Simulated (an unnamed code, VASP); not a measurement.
# Si3N4: VASP beside the unnamed code

Aim: how closely do two programs agree when they are given the same cell, functional and k mesh? The cell is taken from a series of runs on this material, whose earlier steps may have relaxed, scaled, displaced or heated it; both programs get it as it stands.

Method: plane waves, with VASP 6.6.1 beside it; HSE06, in the unnamed code.

## Step 1: The structure

Symmetry: P6_3/m, No. 176, hexagonal system. The conventional cell has a = 7.604 Å, b = 7.604 Å, c = 2.964 Å, α = 90.00°, β = 90.00°, γ = 120.00°. Nearest to Si lie 4 N at 1.74 to 1.75 Å. N has 3 Si at 1.74 to 1.75 Å nearest. Nearest to N lie 3 Si at 1.74 Å. Farther neighbours and most contacts between anions are not listed.

## Step 2: VASP: single point, HSE06

A single point takes one fixed geometry, so differences don't come from the geometry; what else differs is listed under the comparison.

Lines of VASP's logs that name or quote its potential files are left out.

The run reads the wave functions of an earlier VASP run, which isn't shown here.

INCAR

```
SYSTEM = Si3N4
PREC = Accurate
ENCUT = 520
EDIFF = 1E-06
NELM = 100
ISMEAR = 0
SIGMA = 0.01
LREAL = .FALSE.
ALGO = Normal
LHFCALC = .TRUE.
AEXX = 0.25
GGA = PE
HFSCREEN = 0.208
LASPH = .TRUE.
NBANDS = 46
PRECFOCK = Fast
LORBIT = 11
LWAVE = .FALSE.
LCHARG = .FALSE.
ISIF = 2
```

POSCAR

```
Si3N4
1.0
    7.6044000000      0.0000000000      0.0000000000
   -3.8022000000      6.5856035805      0.0000000000
    0.0000000000      0.0000000000      2.9644260000
Si N
6 8
Direct
    0.7688626153      0.1741273864      0.2500000000
    0.5947352290      0.7688626153      0.7500000000
    0.8258726136      0.5947352290      0.2500000000
    0.2311373847      0.8258726136      0.7500000000
    0.4052647710      0.2311373847      0.2500000000
    0.1741273864      0.4052647710      0.7500000000
    0.0318549608      0.3298788870      0.2500000000
    0.7019760737      0.0318549608      0.7500000000
    0.6701211130      0.7019760737      0.2500000000
    0.9681450392      0.6701211130      0.7500000000
    0.2980239263      0.9681450392      0.2500000000
    0.3298788870      0.2980239263      0.7500000000
    0.6666666667      0.3333333333      0.2500000000
    0.3333333333      0.6666666667      0.7500000000
```

KPOINTS

```
Automatic mesh
0
Gamma
3 3 4
0 0 0
```

The projector-augmented-wave data sets are Si and N (PBE family, release 64).

Run with:

```bash
> export OMP_NUM_THREADS=3
> mpirun -np 1 vasp_std
```

Numbers of over 12 decimals in the logs are rounded to 6 here.

What it wrote:

```text
[banner, memory and clock lines left out]
running    1 mpi-ranks, on    1 nodes
 distrk:  each k-point on    1 cores,    1 groups
 distr:  one band on    1 cores,    1 groups
 Offloading initialized ...    1 GPUs detected
 POSCAR found type information on POSCAR SiN
 POSCAR found :  2 types and      14 ions
 LDA part: xc-table for (Slater+PW92), standard interpolation
 found WAVECAR, reading the header
 POSCAR, INCAR and KPOINTS ok, starting setup
 FFT: planning ... GRIDC
 FFT: planning ... GRID_SOFT
 FFT: planning ... GRID
 reading WAVECAR
 the WAVECAR file was read successfully
 initial charge from wavefunction
 entering main loop
       N       E                     dE             d eps       ncg     rms          rms(c)
DAV:   1    -0.136735872687E+03   -0.13674E+03   -0.21141E+00   880   0.762E+00    0.695E+00
DAV:   2    -0.136753586016E+03   -0.17713E-01   -0.70307E-02  1018   0.127E+00    0.513E+00
DAV:   3    -0.136748936784E+03    0.46492E-02   -0.29795E-03  1016   0.250E-01    0.304E+00
DAV:   4    -0.136747473515E+03    0.14633E-02   -0.13393E-03   992   0.136E-01    0.174E+00
DAV:   5    -0.136747076440E+03    0.39707E-03   -0.28206E-04  1010   0.668E-02    0.990E-01
DAV:   6    -0.136746944532E+03    0.13191E-03   -0.61996E-05  1002   0.384E-02    0.563E-01
DAV:   7    -0.136746903380E+03    0.41151E-04   -0.22213E-05  1002   0.246E-02    0.319E-01
DAV:   8    -0.136746891542E+03    0.11839E-04   -0.64118E-06  1008   0.137E-02    0.181E-01
DAV:   9    -0.136746888464E+03    0.30779E-05   -0.18718E-06   688   0.763E-03    0.104E-01
DAV:  10    -0.136746887918E+03    0.54598E-06   -0.96098E-07   602   0.537E-03
   1 F= -.13674689E+03 E0= -.13674689E+03  d E =-.155485E-19
```

OUTCAR, selected parts (step 2):

```text
ion  position               nearest neighbor table
   1  0.769  0.174  0.250-  13 1.74   7 1.74   8 1.75   8 1.75   3 3.01   5 3.01   6 3.06   6 3.06
                             2 3.06   2 3.06
   2  0.595  0.769  0.750-  14 1.74   8 1.74   9 1.75   9 1.75   6 3.01   4 3.01   3 3.06   3 3.06
                             1 3.06   1 3.06
   3  0.826  0.595  0.250-  13 1.74   9 1.74  10 1.75  10 1.75   1 3.01   5 3.01   2 3.06   2 3.06
                             4 3.06   4 3.06
   4  0.231  0.826  0.750-  14 1.74  10 1.74  11 1.75  11 1.75   6 3.01   2 3.01   3 3.06   3 3.06
                             5 3.06   5 3.06
   5  0.405  0.231  0.250-  13 1.74  11 1.74  12 1.75  12 1.75   3 3.01   1 3.01   6 3.06   6 3.06
                             4 3.06   4 3.06
   6  0.174  0.405  0.750-  14 1.74  12 1.74   7 1.75   7 1.75   4 3.01   2 3.01   5 3.06   5 3.06
                             1 3.06   1 3.06
   7  0.032  0.330  0.250-   1 1.74   6 1.75   6 1.75
   8  0.702  0.032  0.750-   2 1.74   1 1.75   1 1.75
   9  0.670  0.702  0.250-   3 1.74   2 1.75   2 1.75
  10  0.968  0.670  0.750-   4 1.74   3 1.75   3 1.75
  11  0.298  0.968  0.250-   5 1.74   4 1.75   4 1.75
  12  0.330  0.298  0.750-   6 1.74   5 1.75   5 1.75
  13  0.667  0.333  0.250-   1 1.74   3 1.74   5 1.74
  14  0.333  0.667  0.750-   4 1.74   6 1.74   2 1.74

  LATTYP: Found a hexagonal cell.
 ALAT       =     7.6044000000
 C/A-ratio  =     0.3898303614

 Subroutine GETGRP returns: Found 12 space group operations
 (whereof  6 operations were pure point group operations)

The static configuration has the point symmetry S_6 .
 The point group associated with its full space group is C_6h.

 Found      9 irreducible k-points:

   k-points           NKPTS =      9   k-points in BZ     NKDIM =     36   number of bands    NBANDS=     46

   dimension x,y,z NGX =    60 NGY =   60 NGZ =   24
   dimension x,y,z NGXF=   120 NGYF=  120 NGZF=   48

   ENCUT  =  520.0 eV  38.22 Ry    6.18 a.u.  14.14 14.14  5.51*2*pi/ulx,y,z

   NELECT =      64.0000    total number of electrons

 k-points in reciprocal lattice and weights: Automatic mesh
   0.00000000  0.00000000  0.00000000       0.028
   0.33333333  0.00000000  0.00000000       0.167
   0.33333333  0.33333333  0.00000000       0.056
   0.00000000  0.00000000  0.25000000       0.056
   0.33333333  0.00000000  0.25000000       0.333
   0.33333333  0.33333333  0.25000000       0.111
   0.00000000  0.00000000  0.50000000       0.028
   0.33333333  0.00000000  0.50000000       0.167
   0.33333333  0.33333333  0.50000000       0.056

  exchange ACFDT corr.  =         0.00000000  see jH, gK, PRB 81, 115126

 average (electrostatic) potential at core
       1 -78.9572       2 -78.9572       3 -78.9572       4 -78.9572       5 -78.9572
       6 -78.9572       7 -56.0041       8 -56.0041       9 -56.0041      10 -56.0041
      11 -56.0041      12 -56.0041      13 -55.6201      14 -55.6201

 E-fermi :   5.6677

 k-point     1 :       0.0000    0.0000    0.0000
  band No.  band energies     occupation
    ...
     28       4.3699      2.00000
     29       4.3699      2.00000
     30       5.0359      2.00000
     31       5.2625      2.00000
     32       5.3129      2.00000
     33      11.0235      0.00000
     34      11.5789      0.00000
     35      11.6881      0.00000
     36      11.6881      0.00000
     37      12.1225      0.00000
    ...

 k-point     2 :       0.3333    0.0000    0.0000
  band No.  band energies     occupation
    ...
     28       4.0169      2.00000
     29       4.2903      2.00000
     30       4.9981      2.00000
     31       5.1291      2.00000
     32       5.2815      2.00000
     33      11.2906      0.00000
     34      11.5128      0.00000
     35      11.6939      0.00000
     36      11.9984      0.00000
     37      12.4851      0.00000
    ...

 k-point     3 :       0.3333    0.3333    0.0000
  band No.  band energies     occupation
    ...
     28       4.0335      2.00000
     29       4.5066      2.00000
     30       4.5066      2.00000
     31       5.2214      2.00000
     32       5.2214      2.00000
     33      11.4817      0.00000
     34      11.6120      0.00000
     35      11.6120      0.00000
     36      12.4065      0.00000
     37      12.4065      0.00000
    ...

  Total       -3.3265147     -3.3265147    -11.3081153      0.0000014      0.0000000      0.0000000
  in kB      -35.9003663    -35.9003663   -122.0392864      0.0000146      0.0000000      0.0000000
  external PRESSURE =     -64.6133396 kB  Pullay stress =       0.0000000 kB

  energy-cutoff  :      520.00
  volume of cell :      148.46
      direct lattice vectors                 reciprocal lattice vectors
     7.604400000  0.000000000  0.000000000     0.131502814  0.075923185 -0.000000000
    -3.802200000  6.585603580  0.000000000     0.000000000  0.151846370  0.000000000
     0.000000000  0.000000000  2.964426000     0.000000000 -0.000000000  0.337333433

 POSITION                                       TOTAL-FORCE (eV/Angst)
 -----------------------------------------------------------------------------------
      5.18467      1.14673      0.74111         0.008764      0.048842     -0.000000
      1.59924      5.06342      2.22332        -0.037916      0.032011     -0.000000
      4.01896      3.91669      0.74111        -0.046680     -0.016831      0.000000
     -1.38247      5.43887      2.22332        -0.008764     -0.048842      0.000000
      2.20296      1.52218      0.74111         0.037916     -0.032011     -0.000000
     -0.21676      2.66891      2.22332         0.046680      0.016831      0.000000
     -1.01203      2.17245      0.74111         0.036554      0.016625      0.000000
      5.21699      0.20978      2.22332         0.003879      0.039969      0.000000
      2.42682      4.62294      0.74111        -0.032675      0.023344      0.000000
      4.81423      4.41315      2.22332        -0.036554     -0.016625      0.000000
     -1.41479      6.37582      0.74111        -0.003879     -0.039969     -0.000000
      1.37538      1.96267      2.22332         0.032675     -0.023344     -0.000000
      3.80220      2.19520      0.74111        -0.000000      0.000000      0.000000
     -0.00000      4.39040      2.22332        -0.000000      0.000000     -0.000000
 -----------------------------------------------------------------------------------
    total drift:                               -0.000005     -0.000001     -0.000000

  FREE ENERGIE OF THE ION-ELECTRON SYSTEM (eV)
  ---------------------------------------------------
  free  energy   TOTEN  =      -136.7468879176 eV

  energy  without entropy=     -136.7468879176  energy(sigma->0) =     -136.74688792

 total charge
# of ion       s       p       d       tot
------------------------------------------
    1        0.679   0.967   0.000   1.646
    2        0.679   0.967   0.000   1.646
    3        0.679   0.967   0.000   1.646
    4        0.679   0.967   0.000   1.646
    5        0.679   0.967   0.000   1.646
    6        0.679   0.967   0.000   1.646
    7        1.218   2.726   0.000   3.945
    8        1.218   2.726   0.000   3.945
    9        1.218   2.726   0.000   3.945
   10        1.218   2.726   0.000   3.945
   11        1.218   2.726   0.000   3.945
   12        1.218   2.726   0.000   3.945
   13        1.224   2.748   0.000   3.972
   14        1.224   2.748   0.000   3.972
--------------------------------------------------
tot         13.834  27.652   0.000  41.487

[... 3 further parts left out ...]
```

The run ends at a pressure of -6.46 GPa, with forces up to 0.050 eV/Å.

(Continued in part 2 of 2.)

[Lines on the potential files, build, host, timing and source positions are cut from VASP's logs without a mark.]

[Logs are printed without paths, hosts, clocks, repeated set-up lines and the standing remarks that a program may print on its own settings, such as how far it seeks lower states.]

[Hosts, paths, dates, database ids (printed as entryN), source tags and the programs' standing remarks are cut or masked in the printed files.]

[VASP runs that did not converge can be left out without a line of their own.]
